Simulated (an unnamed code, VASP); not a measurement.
# CeN in two plane-wave programs

Aim: how closely do two programs agree when they are given the same cell, functional and k mesh?

Method: plane waves, with VASP 6.6.1 beside it; zone-centre phonons at PBEsol, in the unnamed code.

The database entry behind the starting cell differs from later determinations by our own check (0.1 to 0.3 % short, probably kX units), so it need not match the best structure at ambient conditions.

**1. Starting point**

It takes space group Fm-3m (No. 225, cubic). The conventional cell has a = 4.989 Å, b = 4.989 Å, c = 4.989 Å, α = 90.00°, β = 90.00°, γ = 90.00°. Nearest to Ce lie 6 N at 2.49 Å. Nearest to N lie 6 Ce at 2.49 Å. Farther neighbours and most contacts between anions are not listed.

As a file:

```cif
data_structure
_symmetry_space_group_name_H-M 'P 1'
_symmetry_Int_Tables_number 1
_cell_length_a 3.5276
_cell_length_b 3.5276
_cell_length_c 3.5276
_cell_angle_alpha 60.000
_cell_angle_beta 60.000
_cell_angle_gamma 60.000
_cell_volume 31.04
loop_
_atom_site_label
_atom_site_type_symbol
_atom_site_fract_x
_atom_site_fract_y
_atom_site_fract_z
_atom_site_occupancy
Ce1 Ce 0.00000 0.00000 0.00000 1
N2 N 0.50000 0.50000 0.50000 1
```

**2. VASP: zone-centre phonons, PBEsol**

Second derivatives magnify differences that forces hide, and they need a tight electronic threshold.

Lines of VASP's logs that name or quote its potential files are left out.

Contents of INCAR:

```
SYSTEM = CeN
PREC = Accurate
ENCUT = 560
EDIFF = 1E-08
NELM = 100
ISMEAR = 0
SIGMA = 0.05
LREAL = .FALSE.
ALGO = Normal
GGA = PS
NBANDS = 14
LASPH = .TRUE.
LORBIT = 11
LWAVE = .FALSE.
LCHARG = .FALSE.
KPAR = 4
IBRION = 8
ISIF = 2
```

Contents of POSCAR:

```
CeN
1.0
    0.0000000000      2.4943971911      2.4943971911
    2.4943971911      0.0000000000      2.4943971911
    2.4943971911      2.4943971911      0.0000000000
Ce N
1 1
Direct
    0.0000000000      0.0000000000      0.0000000000
    0.5000000000      0.5000000000      0.5000000000
```

Contents of KPOINTS:

```
Automatic mesh
0
Gamma
14 14 14
0 0 0
```

PAW data sets: Ce and N (PBE family, release 64).

Launch:

```sh
mpirun -np 4 vasp_std
```

Numbers of over 12 decimals in the logs are rounded to 6 here.

Output:

```text
[banner, memory and clock lines left out]
running    4 mpi-ranks, on    1 nodes
 distrk:  each k-point on    1 cores,    4 groups
 distr:  one band on    1 cores,    1 groups

 POSCAR found type information on POSCAR CeN
 POSCAR found :  2 types and       2 ions
|                                                                             |
|               ----> ADVICE to this user running VASP <----                  |
|                                                                             |
|     You enforced a specific xc type in the INCAR file but a different       |
|     [... a line on the potential file left out ...]
|     I HOPE YOU KNOW WHAT YOU ARE DOING!                                     |
|                                                                             |

 LDA part: xc-table for (Slater+PW92), standard interpolation
 POSCAR, INCAR and KPOINTS ok, starting setup
 FFT: planning ... GRIDC
 FFT: planning ... GRID_SOFT
 FFT: planning ... GRID
 WAVECAR not read
 entering main loop
       N       E                     dE             d eps       ncg     rms          rms(c)
DAV:   1     0.139119764455E+03    0.13912E+03   -0.76208E+03  2944   0.164E+03
DAV:   2    -0.347931513627E-01   -0.13915E+03   -0.12673E+03  3800   0.242E+02
DAV:   3    -0.205170510011E+02   -0.20482E+02   -0.19169E+02  4206   0.112E+02
DAV:   4    -0.215971502323E+02   -0.10801E+01   -0.87149E+00  4340   0.212E+01
DAV:   5    -0.216637441307E+02   -0.66594E-01   -0.66423E-01  4636   0.484E+00    0.195E+01
DAV:   6    -0.205690343557E+02    0.10947E+01   -0.62221E+01  4364   0.459E+01    0.163E+01
DAV:   7    -0.190844115053E+02    0.14846E+01   -0.50567E+01  4796   0.614E+01    0.109E+01
DAV:   8    -0.186497265923E+02    0.43468E+00   -0.11588E+00  4132   0.905E+00    0.714E+00
DAV:   9    -0.183692694979E+02    0.28046E+00   -0.43059E+00  4448   0.149E+01    0.291E+00
DAV:  10    -0.183413993418E+02    0.27870E-01   -0.18201E-01  4724   0.345E+00    0.162E+00
DAV:  11    -0.183821804310E+02   -0.40781E-01   -0.99139E-02  4690   0.243E+00    0.293E+00
DAV:  12    -0.183352534595E+02    0.46927E-01   -0.73576E-01  4646   0.667E+00    0.110E+00
DAV:  13    -0.183295748029E+02    0.56787E-02   -0.35371E-02  4428   0.161E+00    0.399E-01
DAV:  14    -0.183297386794E+02   -0.16388E-03   -0.10240E-03  4894   0.302E-01    0.246E-01
DAV:  15    -0.183294292934E+02    0.30939E-03   -0.21038E-03  4590   0.371E-01    0.458E-02
DAV:  16    -0.183294326172E+02   -0.33238E-05   -0.43797E-05  4322   0.654E-02    0.116E-02
DAV:  17    -0.183294323425E+02    0.27465E-06   -0.10077E-05  5132   0.176E-02    0.823E-03
DAV:  18    -0.183294320233E+02    0.31923E-06   -0.79598E-07  4610   0.731E-03    0.508E-03
DAV:  19    -0.183294318524E+02    0.17093E-06   -0.11842E-06  4746   0.851E-03    0.100E-03
DAV:  20    -0.183294318265E+02    0.25919E-07   -0.79035E-08  4758   0.208E-03    0.959E-05
DAV:  21    -0.183294318244E+02    0.20993E-08   -0.13292E-09  2296   0.350E-04
   1 F= -.18329432E+02 E0= -.18327959E+02  d E =-.294543E-02
 Linear response reoptimize wavefunctions to high precision
DAV:   1    -0.183294318167E+02    0.76284E-08   -0.97838E-10  2538   0.220E-04
DAV:   2    -0.183294318167E+02   -0.68212E-11   -0.30319E-10  2134   0.189E-04
 Linear response DOF=           2
 Linear response progress:
  Degree of freedom:   1/  2
       N       E                     dE             d eps       ncg     rms          rms(c)
RMM:   1    -0.320296288797E+00   -0.32030E+00   -0.20998E-01 12874   0.894E+00
RMM:   2    -0.320938289334E+00   -0.64200E-03   -0.71756E-02 13465   0.218E+00    0.203E-01
RMM:   3    -0.322257424526E+00   -0.13191E-02   -0.22280E-02 15698   0.753E-01    0.805E-02
RMM:   4    -0.323170041648E+00   -0.91262E-03   -0.47647E-03 16691   0.353E-01    0.400E-02
RMM:   5    -0.323967820677E+00   -0.79778E-03   -0.35859E-03 17414   0.222E-01    0.455E-02
RMM:   6    -0.324145623937E+00   -0.17780E-03   -0.15894E-03 17877   0.152E-01    0.833E-02
RMM:   7    -0.324849894445E+00   -0.70427E-03   -0.10742E-03 16861   0.120E-01    0.439E-02
RMM:   8    -0.325045057853E+00   -0.19516E-03   -0.59440E-04 18307   0.849E-02    0.418E-02
RMM:   9    -0.325157893600E+00   -0.11284E-03   -0.43229E-04 18660   0.646E-02    0.430E-02
RMM:  10    -0.325291405668E+00   -0.13351E-03   -0.26945E-04 17764   0.525E-02    0.337E-02
RMM:  11    -0.325637811490E+00   -0.34641E-03   -0.17839E-04 17287   0.535E-02    0.121E-02
RMM:  12    -0.325432588939E+00    0.20522E-03   -0.11210E-04 15443   0.414E-02    0.248E-02
RMM:  13    -0.325528225729E+00   -0.95637E-04   -0.12341E-04 17365   0.329E-02    0.157E-02
RMM:  14    -0.325542775975E+00   -0.14550E-04   -0.69574E-05 18622   0.256E-02    0.171E-02
[...]
RMM:  21    -0.325722481159E+00   -0.42864E-05   -0.14425E-05 18071   0.782E-03    0.392E-03
RMM:  22    -0.325721857036E+00    0.62412E-06   -0.89731E-06 18613   0.657E-03    0.475E-03
RMM:  23    -0.325722541886E+00   -0.68485E-06   -0.84233E-06 18749   0.560E-03    0.536E-03
RMM:  24    -0.325723452734E+00   -0.91085E-06   -0.57249E-06 18549   0.479E-03    0.576E-03
RMM:  25    -0.325721908858E+00    0.15439E-05   -0.54623E-06 16725   0.413E-03    0.644E-03
RMM:  26    -0.325722182854E+00   -0.27400E-06   -0.37009E-06 18577   0.356E-03    0.679E-03
RMM:  27    -0.325721542430E+00    0.64042E-06   -0.35154E-06 16877   0.309E-03    0.719E-03
RMM:  28    -0.325722176379E+00   -0.63395E-06   -0.26168E-06 17124   0.270E-03    0.737E-03
 first order change of Fermi-energy   0.87976E-04
 force on displaced ion       1 direction 1 :  -4.670   0.000   0.000
 Linear response progress:
  Degree of freedom:   2/  2
       N       E                     dE             d eps       ncg     rms          rms(c)
RMM:   1    -0.234426599397E+00   -0.23443E+00    0.67090E-02 15494   0.271E+00
RMM:   2    -0.227985954731E+00    0.64406E-02   -0.16580E-02 12044   0.977E-01    0.114E-01
RMM:   3    -0.229954407491E+00   -0.19685E-02   -0.82690E-03 14238   0.337E-01    0.755E-02
RMM:   4    -0.231504785382E+00   -0.15504E-02   -0.13205E-03 13333   0.226E-01    0.227E-02
RMM:   5    -0.231204321179E+00    0.30046E-03   -0.24643E-04 14757   0.765E-02    0.172E-02
RMM:   6    -0.231352569324E+00   -0.14825E-03   -0.68748E-05 15979   0.342E-02    0.361E-03
RMM:   7    -0.231380605363E+00   -0.28036E-04   -0.12753E-05 16795   0.143E-02    0.490E-03
RMM:   8    -0.231400591143E+00   -0.19986E-04   -0.28083E-06 17026   0.769E-03    0.258E-03
RMM:   9    -0.231423206353E+00   -0.22615E-04   -0.48809E-07 17314   0.521E-03    0.178E-03
RMM:  10    -0.231408214088E+00    0.14992E-04   -0.16304E-06 16754   0.383E-03    0.574E-04
RMM:  11    -0.231406481354E+00    0.17327E-05   -0.92194E-07 18470   0.193E-03    0.434E-04
RMM:  12    -0.231404581864E+00    0.18995E-05   -0.13922E-06 18002   0.115E-03    0.374E-04
RMM:  13    -0.231404725219E+00   -0.14335E-06   -0.37894E-07 18505   0.798E-04    0.181E-04
RMM:  14    -0.231405253895E+00   -0.52868E-06   -0.57205E-07 18363   0.604E-04    0.355E-05
RMM:  15    -0.231405207276E+00    0.46618E-07   -0.15949E-07 18853   0.438E-04    0.444E-05
RMM:  16    -0.231405278141E+00   -0.70865E-07   -0.15461E-07 18563   0.348E-04    0.179E-05
RMM:  17    -0.231405324440E+00   -0.46299E-07   -0.77439E-08 18520   0.295E-04    0.115E-05
RMM:  18    -0.231405257272E+00    0.67168E-07   -0.83479E-08 18243   0.252E-04    0.736E-06
RMM:  19    -0.231405264686E+00   -0.74141E-08   -0.49289E-08 18585   0.223E-04    0.178E-06
 first order change of Fermi-energy  -0.20718E-03
 force on displaced ion       2 direction 1 :  -4.634   0.000   0.000
 Linear response finished
```

Parts of OUTCAR (step 2):

```text
ion  position               nearest neighbor table
   1  0.000  0.000  0.000-
   2  0.500  0.500  0.500-

  LATTYP: Found a face centered cubic cell.
 ALAT       =     4.9887943822

 Subroutine GETGRP returns: Found 48 space group operations
 (whereof 48 operations were pure point group operations)

The static configuration has the point symmetry O_h .

 Found    104 irreducible k-points:

   k-points           NKPTS =    104   k-points in BZ     NKDIM =    104   number of bands    NBANDS=     14

   dimension x,y,z NGX =    28 NGY =   28 NGZ =   28
   dimension x,y,z NGXF=    56 NGYF=   56 NGZF=   56

   ENCUT  =  560.0 eV  41.16 Ry    6.42 a.u.   6.81  6.81  6.81*2*pi/ulx,y,z

   NELECT =      17.0000    total number of electrons

 k-points in reciprocal lattice and weights: Automatic mesh
   0.00000000  0.00000000  0.00000000       0.000
   0.07142857  0.00000000  0.00000000       0.003
   0.14285714  0.00000000  0.00000000       0.003
   0.21428571  0.00000000  0.00000000       0.003
   0.28571429  0.00000000  0.00000000       0.003
   0.35714286  0.00000000  0.00000000       0.003
   0.42857143  0.00000000  0.00000000       0.003
   0.50000000  0.00000000  0.00000000       0.001
   0.07142857  0.07142857  0.00000000       0.002
[...]
-0.28571429  0.42857143  0.21428571       0.009
  -0.28571429  0.50000000  0.21428571       0.004

 average (electrostatic) potential at core
       1 -74.8073       2 -59.0363

  Total       -0.0018284     -0.0018284     -0.0018284      0.0000000     -0.0000000     -0.0000000
  in kB       -0.0943754     -0.0943754     -0.0943754      0.0000000     -0.0000000     -0.0000000
  external PRESSURE =      -0.0943754 kB  Pullay stress =       0.0000000 kB

  energy-cutoff  :      560.00
  volume of cell :       31.04
      direct lattice vectors                 reciprocal lattice vectors
     0.000000000  2.494397191  2.494397191    -0.200449231  0.200449231  0.200449231
     2.494397191  0.000000000  2.494397191     0.200449231 -0.200449231  0.200449231
     2.494397191  2.494397191  0.000000000     0.200449231  0.200449231 -0.200449231

 POSITION                                       TOTAL-FORCE (eV/Angst)
 -----------------------------------------------------------------------------------
      0.00000      0.00000      0.00000         0.000000     -0.000000      0.000000
      2.49440      2.49440      2.49440        -0.000000      0.000000     -0.000000
 -----------------------------------------------------------------------------------
    total drift:                                0.000000      0.000000      0.000000

 Eigenvectors and eigenvalues of the dynamical matrix
 ----------------------------------------------------

   1 f  =    9.436044 THz    59.288414 2PiTHz  314.752551 cm-1    39.024325 meV
             X         Y         Z           dx          dy          dz
      0.000000  0.000000  0.000000     0.000000    0.000000   -0.302454
      2.494397  2.494397  2.494397     0.000000    0.000000    0.953164

   2 f  =    9.436044 THz    59.288414 2PiTHz  314.752551 cm-1    39.024325 meV
             X         Y         Z           dx          dy          dz
      0.000000  0.000000  0.000000    -0.213867   -0.213867   -0.000000
      2.494397  2.494397  2.494397     0.673989    0.673989   -0.000000

   3 f  =    9.436044 THz    59.288414 2PiTHz  314.752551 cm-1    39.024325 meV
             X         Y         Z           dx          dy          dz
      0.000000  0.000000  0.000000    -0.213867    0.213867    0.000000
      2.494397  2.494397  2.494397     0.673989   -0.673989    0.000000

   4 f/i=    0.010346 THz     0.065008 2PiTHz    0.345114 cm-1     0.042789 meV
             X         Y         Z           dx          dy          dz
      0.000000  0.000000  0.000000     0.005749   -0.236979    0.923217
      2.494397  2.494397  2.494397     0.001824   -0.075197    0.292951

   5 f/i=    0.010346 THz     0.065008 2PiTHz    0.345114 cm-1     0.042789 meV
             X         Y         Z           dx          dy          dz
      0.000000  0.000000  0.000000     0.952476   -0.033199   -0.014453
      2.494397  2.494397  2.494397     0.302236   -0.010535   -0.004586

   6 f/i=    0.010346 THz     0.065008 2PiTHz    0.345114 cm-1     0.042789 meV
             X         Y         Z           dx          dy          dz
      0.000000  0.000000  0.000000    -0.035750   -0.922638   -0.236608
      2.494397  2.494397  2.494397    -0.011344   -0.292767   -0.075079

 ELASTIC MODULI CONTR FROM IONIC RELAXATION (kBar)
 Direction    XX          YY          ZZ          XY          YZ          ZX
 --------------------------------------------------------------------------------
 XX           0.0000      0.0000      0.0000      0.0000      0.0000      0.0000
 YY           0.0000      0.0000      0.0000      0.0000      0.0000      0.0000
 ZZ           0.0000      0.0000      0.0000      0.0000      0.0000      0.0000
 XY           0.0000      0.0000      0.0000      0.0000      0.0000      0.0000
 YZ           0.0000      0.0000      0.0000      0.0000      0.0000      0.0000
 ZX           0.0000      0.0000      0.0000      0.0000      0.0000      0.0000
 --------------------------------------------------------------------------------
```

(Continued in part 2 of 2.)

[Lines on the potential files, build, host, timing and source positions are cut from VASP's logs without a mark.]

[Logs are printed without paths, hosts, clocks, repeated set-up lines and the standing remarks that a program may print on its own settings, such as how far it seeks lower states.]

[Hosts, paths, dates, database ids (printed as entryN), source tags and the programs' standing remarks are cut or masked in the printed files.]
